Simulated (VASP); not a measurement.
# O (P1) in VASP: notebook

One crystal, O, is run at these levels: r2SCAN; tasks: single point.

Everything below comes from runs of VASP 6.6.1. Logs are shortened: lines on timing, memory, paths and dates and some standing lists are left out, and cuts for length are marked.

## 1. The crystal as given

The typed cell holds 4 atoms: a = 2.659 Å, b = 2.626 Å, c = 6.542 Å, α = 89.97°, β = 91.49°, γ = 121.63°.

## 2. Single point, r2SCAN

Contents of POSCAR:

```
O
1.0
    2.6590234642     -0.0278134891     -0.0339432386
   -1.3535964566      2.2498177559      0.0004192988
   -0.0871442735     -0.0490679464      6.5414910314
O
4
Direct
    0.3406700000      0.6627400000      0.1607800000
    0.6690300000      0.3157000000      0.6682800000
    0.3209200000      0.6569400000      0.3398400000
    0.6692000000      0.3118000000      0.8321300000
```

Contents of INCAR.step1:

```
SYSTEM = O
ALGO = Normal
EDIFF = 1E-4
ENCUT = 520
GGA = PE
ISMEAR = 1
LASPH = .True.
LCHARG = .False.
LREAL = .False.
LWAVE = .True.
NBANDS = 20
NELM = 100
PREC = Accurate
SIGMA = 0.1
```

Contents of INCAR.step2:

```
SYSTEM = O
ALGO = Normal
EDIFF = 1E-6
ENCUT = 520
ISIF = 2
ISMEAR = 1
ISTART = 1
LASPH = .True.
LCHARG = .True.
LELF = .True.
LMIXTAU = .True.
LREAL = .False.
LVHAR = .True.
LWAVE = .False.
METAGGA = R2SCAN
NBANDS = 20
NELM = 100
PREC = Accurate
SIGMA = 0.1
```

Contents of KPOINTS:

```
k-points
0
Gamma
  6 6 2
  0 0 0
```

Potentials or basis: VASP PAW PBE potentials, release 64 (O).

Run with:

```
> cat potpaw_PBE.64/O/POTCAR > POTCAR
> cp INCAR.step1 INCAR
> mpirun -np 1 vasp_std > vasp.out
> cp INCAR.step2 INCAR
> mpirun -np 1 vasp_std > vasp.out
```

OUTCAR:

```text
SYSTEM = O
   EDIFF = 1E-6
   ENCUT = 520
   ISIF = 2
   ISMEAR = 1
   ISTART = 1
   LASPH = .True.
   LREAL = .False.
   METAGGA = R2SCAN
   NELM = 100
   PREC = Accurate

 ion  position               nearest neighbor table
   1  0.341  0.663  0.161-   3 1.17
   2  0.669  0.316  0.668-   4 1.07
   3  0.321  0.657  0.340-   1 1.17
   4  0.669  0.312  0.832-   2 1.07

  LATTYP: Found a triclinic cell.
 ALAT       =     2.6593855525
 B/A-ratio  =     0.9873049040
 C/A-ratio  =     2.4600628025
 COS(alpha) =     0.0006000337
 COS(beta)  =     0.0260020367
 COS(gamma) =     0.5244266804

  Lattice vectors:

 A1 = (   2.6590234642,  -0.0278134891,  -0.0339432386)
 A2 = (   1.3535964566,  -2.2498177559,  -0.0004192988)
 A3 = (   0.0871442735,   0.0490679464,  -6.5414910314)

Analysis of symmetry for initial positions (statically):
=====================================================================
 Subroutine PRICEL returns:
 Original cell was already a primitive cell.

 Routine SETGRP: Setting up the symmetry group for a
 triclinic supercell.

 Subroutine GETGRP returns: Found  1 space group operations
 (whereof  1 operations were pure point group operations)
 out of a pool of  2 trial point group operations.

The static configuration has the point symmetry C_1 .

Analysis of symmetry for dynamics (positions and initial velocities):
=====================================================================
 Subroutine PRICEL returns:
 Original cell was already a primitive cell.

 Routine SETGRP: Setting up the symmetry group for a
 triclinic supercell.

 Subroutine GETGRP returns: Found  1 space group operations
 (whereof  1 operations were pure point group operations)
 out of a pool of  2 trial point group operations.

The dynamic configuration has the point symmetry C_1 .

 Subroutine INISYM returns: Found  1 space group operations
 (whereof  1 operations are pure point group operations),
 and found     1 'primitive' translations

----------------------------------------------------------------------------------------

                                     Primitive cell

  volume of cell :      38.8782

  direct lattice vectors                    reciprocal lattice vectors
     2.659023464 -0.027813489 -0.033943239     0.378546372  0.227750090  0.006751271
    -1.353596457  2.249817756  0.000419299     0.004722632  0.447321167  0.003418285
    -0.087144273 -0.049067946  6.541491031     0.001963942  0.001153103  0.152905159

  length of vectors
     2.659385552  2.625624398  6.542255475     0.441829196  0.447359156  0.152922119

  position of ions in fractional coordinates (direct lattice)
     0.340670000  0.662740000  0.160780000
     0.669030000  0.315700000  0.668280000
     0.320920000  0.656940000  0.339840000
     0.669200000  0.311800000  0.832130000

  ion indices of the primitive-cell ions
   primitive index   ion index
                 1           1
                 2           2
                 3           3
                 4           4

----------------------------------------------------------------------------------------

 KPOINTS: k-points

Automatic generation of k-mesh.
 Grid dimensions read from file:
 generate k-points for:    6    6    2

 Generating k-lattice:

  Cartesian coordinates                     Fractional coordinates (reciprocal lattice)
     0.063091062  0.037958348  0.001125212     0.166666667 -0.000000000  0.000000000
     0.000787105  0.074553528  0.000569714    -0.000000000  0.166666667 -0.000000000
     0.000981971  0.000576552  0.076452580     0.000000000 -0.000000000  0.500000000

  Length of vectors
     0.073638199  0.074559859  0.076461059

  Shift w.r.t. Gamma in fractional coordinates (k-lattice)
     0.000000000  0.000000000  0.000000000

 Subroutine IBZKPT returns following result:
 ===========================================

 Found     40 irreducible k-points:

 Following reciprocal coordinates:
            Coordinates               Weight
  0.000000  0.000000  0.000000      1.000000
  0.166667 -0.000000 -0.000000      2.000000
  0.333333 -0.000000 -0.000000      2.000000
  0.500000 -0.000000 -0.000000      1.000000
 -0.000000  0.166667 -0.000000      2.000000
  0.166667  0.166667 -0.000000      2.000000
[... 16 lines left out ...]
  0.333333 -0.000000  0.500000      2.000000
  0.500000 -0.000000  0.500000      1.000000
 [... further k-points ...]
   k-points           NKPTS =     40   k-points in BZ     NKDIM =     40   number of bands    NBANDS=     20
   number of dos      NEDOS =    301   number of ions     NIONS =      4
   total plane-waves  NPLWV =  20000
   dimension x,y,z NGX =    20 NGY =   20 NGZ =   50
   dimension x,y,z NGXF=    40 NGYF=   40 NGZF=  100
   ions per type =               4
   NGX,Y,Z   is equivalent  to a cutoff of  12.50, 12.66, 12.71 a.u.
   NGXF,Y,Z  is equivalent  to a cutoff of  25.01, 25.33, 25.41 a.u.
 SYSTEM =  O
   PREC   = accura    normal or accurate (medium, high low for compatibility)
   ISTART =      1    job   : 0-new  1-cont  2-samecut
   ICHARG =      0    charge: 1-file 2-atom 10-const
   ISPIN  =      1    spin polarized calculation?
   LNONCOLLINEAR =      F non collinear calculations
   LSORBIT =      F    spin-orbit coupling
   LASPH  =      T    aspherical Exc in radial PAW
   ENCUT  =  520.0 eV  38.22 Ry    6.18 a.u.   4.94  4.88 12.16*2*pi/ulx,y,z
   NELM   =    100;   NELMIN=  2; NELMDL=  0     # of ELM steps
   EDIFF  = 0.1E-05   stopping-criterion for ELM
   LREAL  =      F    real-space projection
   EDIFFG = 0.1E-04   stopping-criterion for IOM
   NSW    =      0    number of steps for IOM
   IBRION =     -1    ionic relax: 0-MD 1-quasi-New 2-CG
   NFREE  =      0    steps in history (QN), initial steepest desc. (CG)
   ISIF   =      2    stress and relaxation
   ISYM   =      2    0-nonsym 1-usesym 2-fastsym
   POTIM  = 0.5000    time-step for ionic-motion
   TEBEG  =    0.0;   TEEND  =   0.0 temperature during run
   PSTRESS=    0.0 pullay stress
   NELECT =      24.0000    total number of electrons
   NUPDOWN=      -1.0000    fix difference up-down
   EMIN   =  10.00;   EMAX   =-10.00  energy-range for DOS
   EFERMI =   0.00;   METHOD = LEGACY
   ISMEAR =     1;   SIGMA  =   0.10  broadening in eV -4-tet -1-fermi 0-gaus
   EFERMI_NEDOS =   21; number of points for ismear=-14 and -15
   IALGO  =     38    algorithm
   IMIX   =      4    mixing-type and parameters
     AMIX     =   0.40;   BMIX     =  1.00
     AMIX_MAG =   1.60;   BMIX_MAG =  1.00
  volume/ion in A,a.u.               =       9.72        65.59
  Fermi-wavevector in a.u.,A,eV,Ry     =   1.393938  2.634160 26.436969  1.943062
  Thomas-Fermi vector in A             =   2.517535
   LORBIT       =      0    0 simple, 1 ext, 2 COOP (PROOUT), +10 PAW based schemes
   METAGGA = R2SCAN    functional components
   LHFCALC =     F    Hartree Fock is set to
   AEXX    =    0.0000 exact exchange contribution
   IVDW    =     0    specifies the selected vdW correction
   LEPSILON=     F    determine dielectric tensor
   LRPA    =     F    only Hartree local field effects (RPA)
 non-spin polarized calculation
 Methfessel and Paxton  Order N= 1 SIGMA  =   0.10
  energy-cutoff  :      520.00
  volume of cell :       38.88
 maximum number of plane-waves:      1060
   NGX =  9   NGY =  9   NGZ = 25

 number of electron      24.0000004 magnetization

 Free energy of the ion-electron system (eV)
  ---------------------------------------------------
  ext. energy  EPLUGINS =         0.00000000
  ---------------------------------------------------
  free energy    TOTEN  =       -20.99338618 eV

  energy without entropy =      -20.99070070  energy(sigma->0) =      -20.99249102

 E-fermi :   2.2040     XC(G=0): -10.9061

 val. band max:        2.2033088265   @ k =  -0.0000   0.5000   0.0000
 cond. band min:       2.2237008803   @ k =   0.1667   0.3333   0.5000
 fundamental gap:      0.0203920538
 Fermi energy:         2.2039793862

 k-point     1 :       0.0000    0.0000    0.0000
  band No.  band energies     occupation
      1     -31.7713      2.00000
      2     -27.9347      2.00000
      3     -14.7203      2.00000
      4     -12.9753      2.00000
      5      -8.9477      2.00000
      6      -7.0411      2.00000
[... 12 lines left out ...]
     19      18.3658      0.00000
     20      18.8839      0.00000

 k-point     2 :       0.1667   -0.0000   -0.0000
  band No.  band energies     occupation
      1     -31.6470      2.00000
      2     -27.7777      2.00000
      3     -14.3949      2.00000
      4     -12.8209      2.00000
      5      -9.0166      2.00000
      6      -7.4475      2.00000
[... 12 lines left out ...]
     19      18.6162      0.00000
     20      19.2376      0.00000

 k-point     3 :       0.3333   -0.0000   -0.0000
  band No.  band energies     occupation
      1     -31.3887      2.00000
      2     -27.4475      2.00000
      3     -13.6122      2.00000
      4     -12.5591      2.00000
      5      -9.6472      2.00000
      6      -7.8447      2.00000
[... 12 lines left out ...]
     19      17.7969      0.00000
     20      19.4568      0.00000

 k-point     4 :       0.5000   -0.0000   -0.0000
  band No.  band energies     occupation
      1     -31.2549      2.00000
      2     -27.2739      2.00000
      3     -13.0558      2.00000
      4     -12.5430      2.00000
      5     -10.1018      2.00000
      6      -8.0824      2.00000
[... 12 lines left out ...]
     19      17.2482      0.00000
     20      19.2776      0.00000

 k-point     5 :      -0.0000    0.1667   -0.0000
  band No.  band energies     occupation
      1     -31.6403      2.00000
      2     -27.7703      2.00000
      3     -14.3819      2.00000
      4     -12.8112      2.00000
      5      -9.0163      2.00000
      6      -7.4154      2.00000
[... 12 lines left out ...]
     19      18.6258      0.00000
     20      19.2584      0.00000
[... 353 lines left out ...]
      6      -7.0407      2.00000
[... 12 lines left out ...]
     19      17.5134      0.00000
     20      18.6468      0.00000

 k-point    22 :       0.1667    0.0000    0.5000
  band No.  band energies     occupation
      1     -31.6473      2.00000
      2     -27.7790      2.00000
      3     -13.7704      2.00000
      4     -13.7092      2.00000
      5      -8.4118      2.00000
      6      -7.1641      2.00000
[... 12 lines left out ...]
     19      17.8839      0.00000
     20      18.9190      0.00000

 k-point    23 :       0.3333   -0.0000    0.5000
  band No.  band energies     occupation
      1     -31.3887      2.00000
      2     -27.4480      2.00000
      3     -13.1916      2.00000
      4     -13.1245      2.00000
      5      -9.4832      2.00000
      6      -7.4671      2.00000
[... 12 lines left out ...]
     19      17.9311      0.00000
     20      19.1937      0.00000

 k-point    24 :       0.5000   -0.0000    0.5000
  band No.  band energies     occupation
      1     -31.2546      2.00000
      2     -27.2738      2.00000
      3     -12.8623      2.00000
      4     -12.8009      2.00000
      5     -10.0117      2.00000
      6      -7.8203      2.00000
[... 12 lines left out ...]
     19      18.0721      0.00000
     20      19.9695      0.00000

 [... further k-points ...]
[... 5 lines left out ...]
  --------------------------------------------------------------------------------------
  -------------------------------------------------------------------------------------
  Total       -1.6233087     -2.0379488     29.7563980     -0.0197404      0.0422420      0.2488239
  in kB      -66.8969155    -83.9843246   1226.2678191     -0.8135075      1.7408004     10.2540875
  external PRESSURE =     358.4621930 kB  Pullay stress =       0.0000000 kB

 VOLUME and BASIS-vectors are now :
 -----------------------------------------------------------------------------
  energy-cutoff  :      520.00
  volume of cell :       38.88
      direct lattice vectors                 reciprocal lattice vectors
     2.659023464 -0.027813489 -0.033943239     0.378546372  0.227750090  0.006751271
    -1.353596457  2.249817756  0.000419299     0.004722632  0.447321167  0.003418285
    -0.087144273 -0.049067946  6.541491031     0.001963942  0.001153103  0.152905159

 POSITION                                       TOTAL-FORCE (eV/Angst)
 -----------------------------------------------------------------------------------
     -0.00524      1.47368      1.04046        -0.110838     -0.111524     -4.457386
      1.29340      0.65887      4.34897         0.024758      0.163040    -20.156172
     -0.06551      1.45239      2.21244         0.139545      0.080739      4.458072
      1.28485      0.64205      5.42079        -0.053465     -0.132256     20.155486
 -----------------------------------------------------------------------------------
    total drift:                               -0.000443      0.000367      0.000415

  FREE ENERGIE OF THE ION-ELECTRON SYSTEM (eV)
  ---------------------------------------------------
  free  energy   TOTEN  =       -20.9933861756 eV

  energy  without entropy=      -20.9907007028  energy(sigma->0) =      -20.99249102
```

Run time: 78 s. Hardware: 1 thread of Intel Xeon 6975P-C (Granite Rapids), shared host; peak memory 0.15 GiB.

Results:

```yaml
Free_energy: -20.9934 eV
Pressure: 35.8 GPa
Largest_force: 20.157 eV/Å
Band_gap_on_the_k_mesh: none (metal or under the smearing width)
```

Forces on the atoms (eV/Å):
```
O    -0.111  -0.112  -4.457
O     0.025   0.163 -20.156
O     0.140   0.081   4.458
O    -0.053  -0.132  20.155
```

Stress tensor (GPa, compression positive):
```
 -6.69  -0.08   1.03
 -0.08  -8.40   0.17
  1.03   0.17 122.63
```

Caveat: the k mesh is coarse (spacing up to 0.48 Å⁻¹), so the values aren't converged; the pressure on the cell as given is tens of GPa; the standard files for N, O and F lose accuracy on very short bonds; spin is off for a triplet molecule; the PAW data sets were made with another functional, which shifts forces and pressure a little.

## 3. Single point, r2SCAN

This run uses another cell than the first one, of 9.77 Å³/atom, 1.005 times its volume.

Contents of POSCAR:

```
O
1.0
    2.6634700000     -0.0278600000     -0.0340000000
   -1.3558600000      2.2535800000      0.0004200000
   -0.0872900000     -0.0491500000      6.5524300000
O
4
Direct
    0.3406700000      0.6627400000      0.1607800000
    0.6690300000      0.3157000000      0.6682800000
    0.3209200000      0.6569400000      0.3398400000
    0.6692000000      0.3118000000      0.8321300000
```

Contents of INCAR.step1:

```
PREC = Accurate
ENCUT = 520
ISMEAR = 1
SIGMA = 0.1
LREAL = False
LASPH = True
NELM = 60
NBANDS = 20
GGA = PE
ALGO = Normal
EDIFF = 1E-4
LWAVE = True
LCHARG = False
```

Contents of INCAR.step2:

```
PREC = Accurate
ENCUT = 520
EDIFF = 1E-6
ISMEAR = 1
SIGMA = 0.1
LREAL = False
LASPH = True
NELM = 60
ALGO = Normal
ISIF = 2
LWAVE = False
LCHARG = False
METAGGA = R2SCAN
LMIXTAU = True
NBANDS = 20
ISTART = 1
```

Contents of KPOINTS:

```
regular mesh
0
Gamma
  6 6 2
```

Potentials or basis: VASP PAW PBE potentials, release 64 (O).

Run with:

```
> cat potpaw_PBE.64/O/POTCAR > POTCAR
> cp INCAR.step1 INCAR
> mpirun -np 1 vasp_std > vasp.out
> cp INCAR.step2 INCAR
> mpirun -np 1 vasp_std > vasp.out
```

Wall time 100 s (1 thread of Intel Xeon 6975P-C (Granite Rapids), shared host); peak memory 0.15 GiB.

The run converged. Its results:

| Property | Result |
| --- | --- |
| Free energy | -21.0374 eV |
| Pressure | 34.6 GPa |
| Largest force | 19.774 eV/Å |
| Band gap on the k mesh | none (metal or under the smearing width) |

Forces in eV/Å, atoms in the order of the input:
```
O    -0.119  -0.114  -4.251
O     0.023   0.158 -19.773
O     0.147   0.083   4.252
O    -0.051  -0.128  19.773
```

Stress tensor (GPa, compression positive):
```
 -6.82  -0.09   1.06
 -0.09  -8.51   0.20
  1.06   0.20 119.24
```

Levels at points of the mesh, in eV from the Fermi level:
```csv
k point,band 8,band 9,band 10,band 11,band 12,band 13,band 14,band 15,band 16,band 17
"(0.00, 0.00, 0.00)",-8.09,-6.70,-6.56,0.80,0.90,1.07,1.22,9.40,9.41,10.40
"(0.50, 0.00, 0.00)",-9.09,-7.87,-7.33,-2.20,-1.42,0.13,0.78,11.55,12.37,13.87
"(0.00, 0.50, 0.00)",-9.04,-7.86,-7.44,-2.19,-1.44,0.00,0.69,11.64,12.15,13.72
"(0.50, 0.50, 0.00)",-9.20,-7.86,-7.16,-2.24,-1.36,0.26,0.90,11.51,12.67,14.00
"(0.00, 0.00, 0.50)",-8.83,-6.70,-6.56,0.91,0.96,1.04,1.08,9.09,10.17,11.00
"(0.50, 0.00, 0.50)",-9.26,-8.12,-7.34,-1.76,-1.64,0.44,0.47,11.02,12.80,13.47
"(0.00, 0.50, 0.50)",-9.23,-8.09,-7.45,-1.75,-1.67,0.32,0.37,11.07,12.61,13.31
"(0.50, 0.50, 0.50)",-9.31,-8.16,-7.16,-1.74,-1.67,0.56,0.60,11.03,13.11,13.58
```

Caveat: the k mesh is coarse (spacing up to 0.48 Å⁻¹), so the values aren't converged; the pressure on the cell as given is tens of GPa; the standard files for N, O and F lose accuracy on very short bonds; spin is off for a triplet molecule; the PAW data sets were made with another functional, which shifts forces and pressure a little.

## 4. Single point, r2SCAN

This run uses another cell than the first one, of 9.77 Å³/atom, 1.005 times its volume.

POSCAR: that of step 3 with these lines changed.

```diff
@@ -10,3 +10,3 @@
     0.6690300000      0.3157000000      0.6682800000
-    0.3209200000      0.6569400000      0.3398400000
+    0.3218294795      0.6587262975      0.3398446047
     0.6692000000      0.3118000000      0.8321300000
```

Contents of INCAR.step1:

```
ALGO = Normal
EDIFF = 1E-4
ENCUT = 520
GGA = PE
ISMEAR = 1
LASPH = T
LCHARG = F
LREAL = F
LWAVE = T
NBANDS = 20
NELM = 80
PREC = Accurate
SIGMA = 0.1
```

Contents of INCAR.step2:

```
ALGO = Normal
EDIFF = 1E-6
ENCUT = 520
ISIF = 2
ISMEAR = 1
ISTART = 1
LASPH = T
LCHARG = F
LMIXTAU = T
LREAL = F
LWAVE = F
METAGGA = R2SCAN
NBANDS = 20
NELM = 80
PREC = Accurate
SIGMA = 0.1
```

Contents of KPOINTS:

```
k-points
0
Gamma
  6 6 2
```

Run with:

```
> cat potpaw_PBE.64/O/POTCAR > POTCAR
> cp INCAR.step1 INCAR
> mpirun -np 1 vasp_std > vasp.out
> cp INCAR.step2 INCAR
> mpirun -np 1 vasp_std > vasp.out
```

It took 94 s on 1 thread of Intel Xeon 6975P-C (Granite Rapids), shared host; peak memory 0.15 GiB.

Results (log left out):

```
Free energy            : -21.0377 eV
Pressure               : 34.6 GPa
Largest force          : 19.774 eV/Å
Band gap on the k mesh : none (metal or under the smearing width)
```

Forces on the atoms (eV/Å):
```
O    -0.117  -0.107  -4.257
O     0.023   0.159 -19.773
O     0.146   0.075   4.257
O    -0.051  -0.127  19.773
```

Stress tensor (GPa, compression positive):
```
 -6.83  -0.10   1.06
 -0.10  -8.52   0.17
  1.06   0.17 119.28
```

Levels at points of the mesh, in eV from the Fermi level:
| k point | band 10 | band 11 | band 12 | band 13 | band 14 | band 15 |
| --- | --- | --- | --- | --- | --- | --- |
| (0.00, 0.00, 0.00) | -6.56 | 0.81 | 0.90 | 1.07 | 1.22 | 9.40 |
| (0.50, 0.00, 0.00) | -7.33 | -2.20 | -1.42 | 0.13 | 0.78 | 11.56 |
| (0.00, 0.50, 0.00) | -7.44 | -2.19 | -1.45 | 0.00 | 0.69 | 11.64 |
| (0.50, 0.50, 0.00) | -7.16 | -2.24 | -1.36 | 0.26 | 0.90 | 11.51 |
| (0.00, 0.00, 0.50) | -6.56 | 0.91 | 0.96 | 1.04 | 1.08 | 9.09 |
| (0.50, 0.00, 0.50) | -7.34 | -1.76 | -1.64 | 0.44 | 0.47 | 11.03 |
| (0.00, 0.50, 0.50) | -7.45 | -1.75 | -1.68 | 0.32 | 0.37 | 11.08 |
| (0.50, 0.50, 0.50) | -7.17 | -1.74 | -1.67 | 0.56 | 0.60 | 11.03 |

Caveat: the k mesh is coarse (spacing up to 0.48 Å⁻¹), so the values aren't converged; the pressure on the cell as given is tens of GPa; the standard files for N, O and F lose accuracy on very short bonds; spin is off for a triplet molecule; the PAW data sets were made with another functional, which shifts forces and pressure a little.
